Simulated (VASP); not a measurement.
Wanted: the native input for a VASP 6.6.1 run.

```
Task                   : work function
Functional             : PBE
Potentials or basis    : VASP PAW PBE potentials, release 64 (Bi_d, Ga_d)
Cutoff                 : 520 eV
k mesh                 : 7 × 7 × 1
Occupations            : fermi-dirac, width 0.05 eV
Spin                   : no spin polarisation
Dipole correction      : yes
Further INCAR settings : ALGO = Normal; EDIFF = 1e-07; EFIELD = -0.1
```

The structure of GaBi lies in POSCAR:

```
GaBi
1.0
    4.5009669468      0.0000000000      0.0000000000
   -2.2504834734      3.8979517175      0.0000000000
    0.0000000000      0.0000000000     23.2688042766
Bi Ga
3 3
Direct
    0.3333333333      0.6666666667      0.3223199573
    0.6666666667      0.3333333333      0.4802577730
    0.0000000000      0.0000000000      0.6381955888
    0.6666666667      0.3333333333      0.3618044112
    0.0000000000      0.0000000000      0.5197422270
    0.3333333333      0.6666666667      0.6776800427
```

These files were run (other wordings do the same):

INCAR

```
SYSTEM = GaBi
PREC     = Accurate       ! precision mode
ENCUT    = 520            ! plane-wave cutoff, eV
EDIFF    = 1E-7           ! SCF threshold, eV
ISMEAR   = -1             ! smearing method
SIGMA    = 0.05           ! smearing width, eV
LREAL    = .False.        ! projectors in reciprocal space
LASPH    = .True.         ! aspherical terms in the spheres
NELM     = 100            ! most SCF steps
ALGO     = Normal         ! electronic algorithm
ISIF     = 2              ! what is computed and relaxed
LWAVE    = .False.        ! write WAVECAR
LCHARG   = .False.        ! write CHGCAR
LDIPOL   = .True.       
IDIPOL   = 3            
DIPOL    = 0.5 0.5 0.500
GGA      = PE             ! functional
EFIELD   = -0.1         
LVHAR    = .True.       
LVACPOTAV= .True.
```

KPOINTS

```
regular mesh
0
Gamma
  7 7 1
  0 0 0
```

Potentials or basis: VASP PAW PBE potentials, release 64 (Bi_d, Ga_d).

Launch:

```sh
$ cat potpaw_PBE.64/Bi_d/POTCAR potpaw_PBE.64/Ga_d/POTCAR > POTCAR
$ mpirun -np 1 vasp_std > vasp.out
```

Results of the run:

```yaml
Largest_force: 0.655 eV/Å
Band_gap_on_the_k_mesh: none (metal or under the smearing width)
Work_function_of_the_upper_face: 4.13 eV
Work_function_of_the_lower_face: 4.18 eV
```

Caveat: spin-orbit coupling is left out, which moves the levels of the heavy elements.

Run time: 6.6 min on 1 thread of Intel(R) Xeon(R) Platinum 8375C CPU @ 2.90GHz (Ice Lake), on a shared host, peak memory 0.58 GiB.
